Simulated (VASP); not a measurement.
# B2O3 (Cmc2_1) in VASP: Born charges and dielectric tensor with LDA

Aim: the Born charges and dielectric tensor of B2O3 with LDA.

All numbers are computed with VASP 6.6.1; they aren't measurements. Logs are shortened: lines on timing, memory, paths and dates and some standing lists are left out, and cuts for length are marked.

## 1. Starting point

Symmetry: Cmc2_1, No. 36, orthorhombic system. Conventional cell: a = 7.775 Å, b = 4.578 Å, c = 4.099 Å, α = 90.00°, β = 90.00°, γ = 90.00°. B (site symmetry 1) has 4 O at 1.37 to 1.50 Å as nearest neighbours. O (site symmetry m) has 2 B at 1.37 Å as nearest neighbours. O (site symmetry 1) has 3 B at 1.49 to 1.50 Å as nearest neighbours.

The cell is a database's computed one.

## 2. Born charges and dielectric tensor, LDA

INCAR reads:

```
SYSTEM = B2O3
PREC     = Accurate       ! precision mode
ENCUT    = 600            ! plane-wave cutoff, eV
EDIFF    = 1E-8           ! SCF threshold, eV
ISMEAR   = 0              ! smearing method
SIGMA    = 0.02           ! smearing width, eV
LREAL    = .False.        ! projectors in reciprocal space
LASPH    = .True.         ! aspherical terms in the spheres
NELM     = 100            ! most SCF steps
ALGO     = Normal         ! electronic algorithm
ISIF     = 2              ! what is computed and relaxed
LWAVE    = .False.        ! write WAVECAR
LCHARG   = .False.        ! write CHGCAR
GGA      = CA             ! functional
LEPSILON = .True.         ! dielectric tensor by DFPT
IBRION   = 8              ! ionic algorithm
NSW      = 1              ! ionic steps
```

KPOINTS reads:

```
Automatic mesh
0
Gamma
  6 6 6
  0 0 0
```

POSCAR reads:

```
B2O3
1.0
    3.8874900000     -2.2890300000      0.0000000000
    3.8874900000      2.2890300000      0.0000000000
    0.0000000000      0.0000000000      4.0992200000
B O
4 6
Direct
    0.0054400000      0.3249500000      0.5676100000
    0.9945600000      0.6750500000      0.0676100000
    0.3249500000      0.0054400000      0.0676100000
    0.6750500000      0.9945600000      0.5676100000
    0.7539600000      0.2460400000      0.4994200000
    0.2460400000      0.7539600000      0.9994200000
    0.9212700000      0.6606900000      0.4189800000
    0.0787300000      0.3393100000      0.9189800000
    0.6606900000      0.9212700000      0.9189800000
    0.3393100000      0.0787300000      0.4189800000
```

Potentials or basis: VASP PAW LDA potentials, release 64 (B, O).

The run is started by

```
cat potpaw_LDA.64/B/POTCAR potpaw_LDA.64/O/POTCAR > POTCAR
mpirun -np 1 vasp_std > vasp.out
```

OUTCAR:

```text
SYSTEM = B2O3
   PREC = Accurate
   ENCUT = 600
   EDIFF = 1E-8
   ISMEAR = 0
   LREAL = .False.
   LASPH = .True.
   NELM = 100
   ISIF = 2
   GGA = CA
   LEPSILON = .True.
   IBRION = 8
   NSW = 1

 ion  position               nearest neighbor table
   1  0.005  0.325  0.568-   5 1.37   8 1.49  10 1.50   7 1.50
   2  0.995  0.675  0.068-   6 1.37   7 1.49   9 1.50   8 1.50
   3  0.325  0.005  0.068-   6 1.37  10 1.49   8 1.50   9 1.50
   4  0.675  0.995  0.568-   5 1.37   9 1.49   7 1.50  10 1.50
   5  0.754  0.246  0.499-   1 1.37   4 1.37
   6  0.246  0.754  0.999-   2 1.37   3 1.37
   7  0.921  0.661  0.419-   2 1.49   4 1.50   1 1.50
   8  0.079  0.339  0.919-   1 1.49   3 1.50   2 1.50
   9  0.661  0.921  0.919-   4 1.49   2 1.50   3 1.50
  10  0.339  0.079  0.419-   3 1.49   1 1.50   4 1.50

  LATTYP: Found a base centered orthorhombic cell.
 ALAT       =     4.5780600000
 B/A-ratio  =     1.6983132593
 C/A-ratio  =     0.8954054774

  Lattice vectors:

 A1 = (  -3.8874900000,  -2.2890300000,   0.0000000000)
 A2 = (   3.8874900000,  -2.2890300000,   0.0000000000)
 A3 = (   0.0000000000,   0.0000000000,   4.0992200000)

Analysis of symmetry for initial positions (statically):
=====================================================================
 Subroutine PRICEL returns:
 Original cell was already a primitive cell.
[... 1169 lines left out ...]
  1Z    -3.823331    1.324444  -29.628074    1.132638    2.411891    5.539043   -0.732473   -2.560891    6.203483   -0.410223   -0.136529   -3.068351    4.819087   -1.028121    4.445571   -0.468343    0.270528   -1.055380   -1.582856   -1.566483    4.584582    1.403764   -0.479564    8.054305   -0.752691   -0.016356    0.826983    0.414427    1.781081    4.097836
  2X     2.411317    0.893268    1.130399  -38.709197    3.106406    3.825572    9.507327    2.307706   -0.406525   -1.449067   -0.812316    0.729078   -0.495644    0.190791   -0.550605   19.618122   -5.339488   -3.412243    4.636468    1.086560   -1.210578    3.145217    0.397560    1.401501    2.868287   -1.067013   -0.024450   -1.532830   -0.763476   -1.482149
  2Y     0.889033   -1.708761    2.409594    3.102961  -26.341906   -1.321407   -2.297762    6.491833    0.140792    0.822813    1.508508   -2.563823   -1.757277   -0.125186   -0.257316   -4.450228    4.501778    1.289792    0.922635    5.810962    0.499799    2.642389    5.442604   -0.287795   -0.664151    5.701846   -0.594725    0.789588   -1.281677    0.685088
  2Z    -1.132638   -2.411891    5.539043    3.823331   -1.324444  -29.628074    0.410223    0.136529   -3.068351    0.732473    2.560891    6.203483    0.468343   -0.270528   -1.055380   -4.819087    1.028121    4.445571   -1.403764    0.479564    8.054305    1.582856    1.566483    4.584582   -0.414427   -1.781081    4.097836    0.752691    0.016356    0.826983
  3X    -1.449067    0.812316   -0.729078    9.507327   -2.307706    0.406525  -38.709197   -3.106406   -3.825572    2.411317   -0.893268   -1.130399   -0.495644   -0.190791    0.550605   19.618122    5.339488    3.412243   -1.532830    0.763476    1.482149    2.868287    1.067013    0.024450    3.145217   -0.397560   -1.401501    4.636468   -1.086560    1.210578
  3Y    -0.822813    1.508508   -2.563823    2.297762    6.491833    0.140792   -3.102961  -26.341906   -1.321407   -0.889033   -1.708761    2.409594    1.757277   -0.125186   -0.257316    4.450228    4.501778    1.289792   -0.789588   -1.281677    0.685088    0.664151    5.701846   -0.594725   -2.642389    5.442604   -0.287795   -0.922635    5.810962    0.499799
  3Z    -0.732473    2.560891    6.203483   -0.410223    0.136529   -3.068351   -3.823331   -1.324444  -29.628074    1.132638   -2.411891    5.539043   -0.468343   -0.270528   -1.055380    4.819087    1.028121    4.445571   -0.752691    0.016356    0.826983    0.414427   -1.781081    4.097836   -1.582856    1.566483    4.584582    1.403764    0.479564    8.054305
  4X     9.507327   -2.307706   -0.406525   -1.449067    0.812316    0.729078    2.411317   -0.893268    1.130399  -38.709197   -3.106406    3.825572   19.618122    5.339488   -3.412243   -0.495644   -0.190791   -0.550605    2.868287    1.067013   -0.024450   -1.532830    0.763476   -1.482149    4.636468   -1.086560   -1.210578    3.145217   -0.397560    1.401501
  4Y     2.297762    6.491833   -0.140792   -0.822813    1.508508    2.563823   -0.889033   -1.708761   -2.409594   -3.102961  -26.341906    1.321407    4.450228    4.501778   -1.289792    1.757277   -0.125186    0.257316    0.664151    5.701846    0.594725   -0.789588   -1.281677   -0.685088   -0.922635    5.810962   -0.499799   -2.642389    5.442604    0.287795
  4Z     0.410223   -0.136529   -3.068351    0.732473   -2.560891    6.203483   -1.132638    2.411891    5.539043    3.823331    1.324444  -29.628074   -4.819087   -1.028121    4.445571    0.468343    0.270528   -1.055380   -0.414427    1.781081    4.097836    0.752691   -0.016356    0.826983   -1.403764   -0.479564    8.054305    1.582856   -1.566483    4.584582
  5X    19.620272   -4.449326    4.819788   -0.493426   -1.761893    0.468965   -0.493426    1.761893   -0.468965   19.620272    4.449326   -4.819788  -62.908033    0.000000    0.000000    0.551749    0.000000    0.000000    9.301803    5.837820   -1.100106    2.749493   -1.207406    3.282690    2.749493    1.207406   -3.282690    9.301803   -5.837820    1.100106
  5Y    -5.293952    4.482141   -1.046524    0.238094   -0.142723   -0.253200   -0.238094   -0.142723   -0.253200    5.293952    4.482141   -1.046524    0.000000  -13.375824    3.101542    0.000000    0.908936   -0.086134    4.730216    2.522957    0.155139   -0.459072   -0.628932   -0.363120    0.459072   -0.628932   -0.363120   -4.730216    2.522957    0.155139
  5Z     3.383888   -1.280111    4.398126   -0.580456   -0.247838   -1.013993    0.580456   -0.247838   -1.013993   -3.383888   -1.280111    4.398126    0.000000    3.083131  -11.101871    0.000000    0.068025    0.829667   -0.051674    0.662399   -0.949283    2.590978   -0.710029    2.701252   -2.590978   -0.710029    2.701252    0.051674    0.662399   -0.949283
  6X    -0.493426   -1.761893   -0.468965   19.620272   -4.449326   -4.819788   19.620272    4.449326    4.819788   -0.493426    1.761893    0.468965    0.551749    0.000000    0.000000  -62.908033    0.000000    0.000000    2.749493   -1.207406   -3.282690    9.301803    5.837820    1.100106    9.301803   -5.837820   -1.100106    2.749493    1.207406    3.282690
  6Y     0.238094   -0.142723    0.253200   -5.293952    4.482141    1.046524    5.293952    4.482141    1.046524   -0.238094   -0.142723    0.253200    0.000000    0.908936    0.086134    0.000000  -13.375824   -3.101542   -0.459072   -0.628932    0.363120    4.730216    2.522957   -0.155139   -4.730216    2.522957   -0.155139    0.459072   -0.628932    0.363120
  6Z     0.580456    0.247838   -1.013993   -3.383888    1.280111    4.398126    3.383888    1.280111    4.398126   -0.580456    0.247838   -1.013993    0.000000   -0.068025    0.829667    0.000000   -3.083131  -11.101871   -2.590978    0.710029    2.701252    0.051674   -0.662399   -0.949283   -0.051674   -0.662399   -0.949283    2.590978    0.710029    2.701252
  7X     3.137074    2.641605   -1.596704    4.626134    0.922347   -1.393560   -1.521158   -0.799088   -0.742170    2.877737    0.656916   -0.423981    9.299568    4.732964   -0.027426    2.751823   -0.458355   -2.617569  -20.978545   -9.095821    7.120561    0.187477    1.276770    0.500064   -0.586411    0.059567   -0.945790    0.206302    0.063095    0.126576
  7Y     0.380725    5.451154   -1.553984    1.070194    5.820403    0.470631    0.778678   -1.281915    0.002649    1.081734    5.705507    1.793004    5.831801    2.506823    0.665030   -1.206582   -0.646050    0.710953   -9.095443  -31.294729   -2.992204    1.273520    1.078099    1.145579   -0.059058    1.743754   -0.892233   -0.055569   10.916955    0.650575
  7Z    -1.403095    0.317099    4.637660   -1.209788    0.525363    8.001385    1.470755    0.679035    0.762068   -0.035974    0.584154    4.158670   -1.096858    0.154784   -0.952724   -3.280521    0.360938    2.703603    7.111661   -2.995376  -33.860554   -0.511331   -1.151757    6.552918   -0.931276    0.886241    8.465817   -0.113574    0.639518   -0.468844
  8X     4.626134    0.922347    1.393560    3.137074    2.641605    1.596704    2.877737    0.656916    0.423981   -1.521158   -0.799088    0.742170    2.751823   -0.458355    2.617569    9.299568    4.732964    0.027426    0.187477    1.276770   -0.500064  -20.978545   -9.095821   -7.120561    0.206302    0.063095   -0.126576   -0.586411    0.059567    0.945790
  8Y     1.070194    5.820403   -0.470631    0.380725    5.451154    1.553984    1.081734    5.705507   -1.793004    0.778678   -1.281915   -0.002649   -1.206582   -0.646050   -0.710953    5.831801    2.506823   -0.665030    1.273520    1.078099   -1.145579   -9.095443  -31.294729    2.992204   -0.055569   10.916955   -0.650575   -0.059058    1.743754    0.892233
  8Z     1.209788   -0.525363    8.001385    1.403095   -0.317099    4.637660    0.035974   -0.584154    4.158670   -1.470755   -0.679035    0.762068    3.280521   -0.360938    2.703603    1.096858   -0.154784   -0.952724    0.511331    1.151757    6.552918   -7.111661    2.995376  -33.860554    0.113574   -0.639518   -0.468844    0.931276   -0.886241    8.465817
  9X    -1.521158    0.799088   -0.742170    2.877737   -0.656916   -0.423981    3.137074   -2.641605   -1.596704    4.626134   -0.922347   -1.393560    2.751823    0.458355   -2.617569    9.299568   -4.732964   -0.027426   -0.586411   -0.059567   -0.945790    0.206302   -0.063095    0.126576  -20.978545    9.095821    7.120561    0.187477   -1.276770    0.500064
  9Y    -0.778678   -1.281915   -0.002649   -1.081734    5.705507   -1.793004   -0.380725    5.451154    1.553984   -1.070194    5.820403   -0.470631    1.206582   -0.646050   -0.710953   -5.831801    2.506823   -0.665030    0.059058    1.743754    0.892233    0.055569   10.916955   -0.650575    9.095443  -31.294729    2.992204   -1.273520    1.078099   -1.145579
  9Z     1.470755   -0.679035    0.762068   -0.035974   -0.584154    4.158670   -1.403095   -0.317099    4.637660   -1.209788   -0.525363    8.001385   -3.280521   -0.360938    2.703603   -1.096858   -0.154784   -0.952724   -0.931276   -0.886241    8.465817   -0.113574   -0.639518   -0.468844    7.111661    2.995376  -33.860554   -0.511331    1.151757    6.552918
 10X     2.877737   -0.656916    0.423981   -1.521158    0.799088    0.742170    4.626134   -0.922347    1.393560    3.137074   -2.641605    1.596704    9.299568   -4.732964    0.027426    2.751823    0.458355    2.617569    0.206302   -0.063095   -0.126576   -0.586411   -0.059567    0.945790    0.187477   -1.276770   -0.500064  -20.978545    9.095821   -7.120561
 10Y    -1.081734    5.705507    1.793004   -0.778678   -1.281915    0.002649   -1.070194    5.820403    0.470631   -0.380725    5.451154   -1.553984   -5.831801    2.506823    0.665030    1.206582   -0.646050    0.710953    0.055569   10.916955    0.650575    0.059058    1.743754   -0.892233   -1.273520    1.078099    1.145579    9.095443  -31.294729   -2.992204
 10Z     0.035974    0.584154    4.158670   -1.470755    0.679035    0.762068    1.209788    0.525363    8.001385    1.403095    0.317099    4.637660    1.096858    0.154784   -0.952724    3.280521    0.360938    2.703603    0.113574    0.639518   -0.468844    0.931276    0.886241    8.465817    0.511331   -1.151757    6.552918   -7.111661   -2.995376  -33.860554

 Eigenvectors and eigenvalues of the dynamical matrix
   1 f  =   38.028163 THz   238.937995 2PiTHz 1268.482976 cm-1   157.271774 meV
   2 f  =   38.022966 THz   238.905342 2PiTHz 1268.309631 cm-1   157.250282 meV
   3 f  =   35.803875 THz   224.962381 2PiTHz 1194.288717 cm-1   148.072862 meV
   4 f  =   33.667499 THz   211.539133 2PiTHz 1123.026874 cm-1   139.237524 meV
   5 f  =   31.752954 THz   199.509695 2PiTHz 1059.164542 cm-1   131.319607 meV
   6 f  =   30.194296 THz   189.716358 2PiTHz 1007.173309 cm-1   124.873519 meV
[... 19 lines left out ...]
  26 f  =    8.795855 THz    55.265988 2PiTHz  293.398146 cm-1    36.376718 meV
  27 f  =    8.497762 THz    53.393011 2PiTHz  283.454817 cm-1    35.143902 meV
  28 f/i=    0.003380 THz     0.021240 2PiTHz    0.112758 cm-1     0.013980 meV
  29 f/i=    0.005392 THz     0.033880 2PiTHz    0.179863 cm-1     0.022300 meV
  30 f/i=    0.007187 THz     0.045160 2PiTHz    0.239747 cm-1     0.029725 meV

 MACROSCOPIC STATIC DIELECTRIC TENSOR IONIC CONTRIBUTION
 ------------------------------------------------------
           3.037778     0.000000     0.000000
           0.000000     3.035070     0.000000
          -0.000000     0.000000     3.053768
 ------------------------------------------------------

 ELASTIC MODULI CONTR FROM IONIC RELAXATION (kBar)
 Direction    XX          YY          ZZ          XY          YZ          ZX
 --------------------------------------------------------------------------------
 XX       -3346.3622  -1146.0588   -495.0875      0.0000     -0.0000     -0.0000
 YY       -1146.0588  -2155.4551   -672.2091      0.0000     -0.0000      0.0000
 ZZ        -495.0875   -672.2091  -1126.9993      0.0000      0.0000     -0.0000
 XY           0.0000      0.0000      0.0000   -683.3075      0.0000     -0.0000
 YZ          -0.0000     -0.0000      0.0000      0.0000   -161.3591      0.0000
 ZX          -0.0000      0.0000     -0.0000     -0.0000      0.0000   -300.6500
 --------------------------------------------------------------------------------

 PIEZOELECTRIC TENSOR IONIC CONTR  for field in x, y, z        (C/m^2)
          XX          YY          ZZ          XY          YZ          ZX
  --------------------------------------------------------------------------------
  x     0.00000     0.00000     0.00000    -0.00000     0.00000    -0.47626
  y     0.00000     0.00000     0.00000    -0.00000     0.09549     0.00000
  z    -0.21500    -0.02689     0.09857     0.00000     0.00000     0.00000
```

Wall time 1.5 h (1 thread of AMD EPYC 7R13 (Zen 3), shared host); peak memory 0.69 GiB.

Results:

```
Band gap on the k mesh                                  : 8.57 eV, indirect (least direct gap 8.86 eV)
Electronic dielectric tensor (diagonal)                 : 3.11, 2.96, 3.00
Born charges (mean of the diagonal)                     : B +2.56; O -1.72, -1.71 e
Highest phonon frequency at Γ, LO-TO splitting left out : 1268 cm⁻¹
```

Phonon frequencies in cm⁻¹ (negative: imaginary):
| q point | frequencies |
| --- | --- |
| (0.000, 0.000, 0.000) | 0 0 0 283 293 326 380 445 517 550 582 587 677 707 715 804 832 837 879 880 888 898 923 970 1007 1059 1123 1194 1268 1268 |

Electronic dielectric tensor:
```
3.11 0.00 0.00
0.00 2.96 0.00
0.00 0.00 3.00
```

Born effective charge tensors (e):
atom 1, B
```
 2.86 -0.18  0.11
 0.13  2.38 -0.05
-0.05 -0.02  2.45
```
atom 2, B
```
 2.86 -0.18 -0.11
 0.13  2.38  0.05
 0.05  0.02  2.45
```
atom 3, B
```
 2.86  0.18  0.11
-0.13  2.38  0.05
-0.05  0.02  2.45
```
atom 4, B
```
 2.86  0.18 -0.11
-0.13  2.38 -0.05
 0.05 -0.02  2.45
```
atom 5, O
```
-2.93  0.00  0.00
 0.00 -1.11  0.04
 0.00  0.02 -1.10
```
atom 6, O
```
-2.93  0.00  0.00
 0.00 -1.11 -0.04
 0.00 -0.02 -1.10
```
atom 7, O
```
-1.40 -0.49  0.38
-0.51 -1.83 -0.10
 0.24 -0.16 -1.90
```
atom 8, O
```
-1.40 -0.49 -0.38
-0.51 -1.83  0.10
-0.24  0.16 -1.90
```
atom 9, O
```
-1.40  0.49  0.38
 0.51 -1.83  0.10
 0.24  0.16 -1.90
```
atom 10, O
```
-1.40  0.49 -0.38
 0.51 -1.83 -0.10
-0.24 -0.16 -1.90
```

A k mesh can miss the band edges. A hybrid or GW would open this gap; LDA tends to underestimate it.
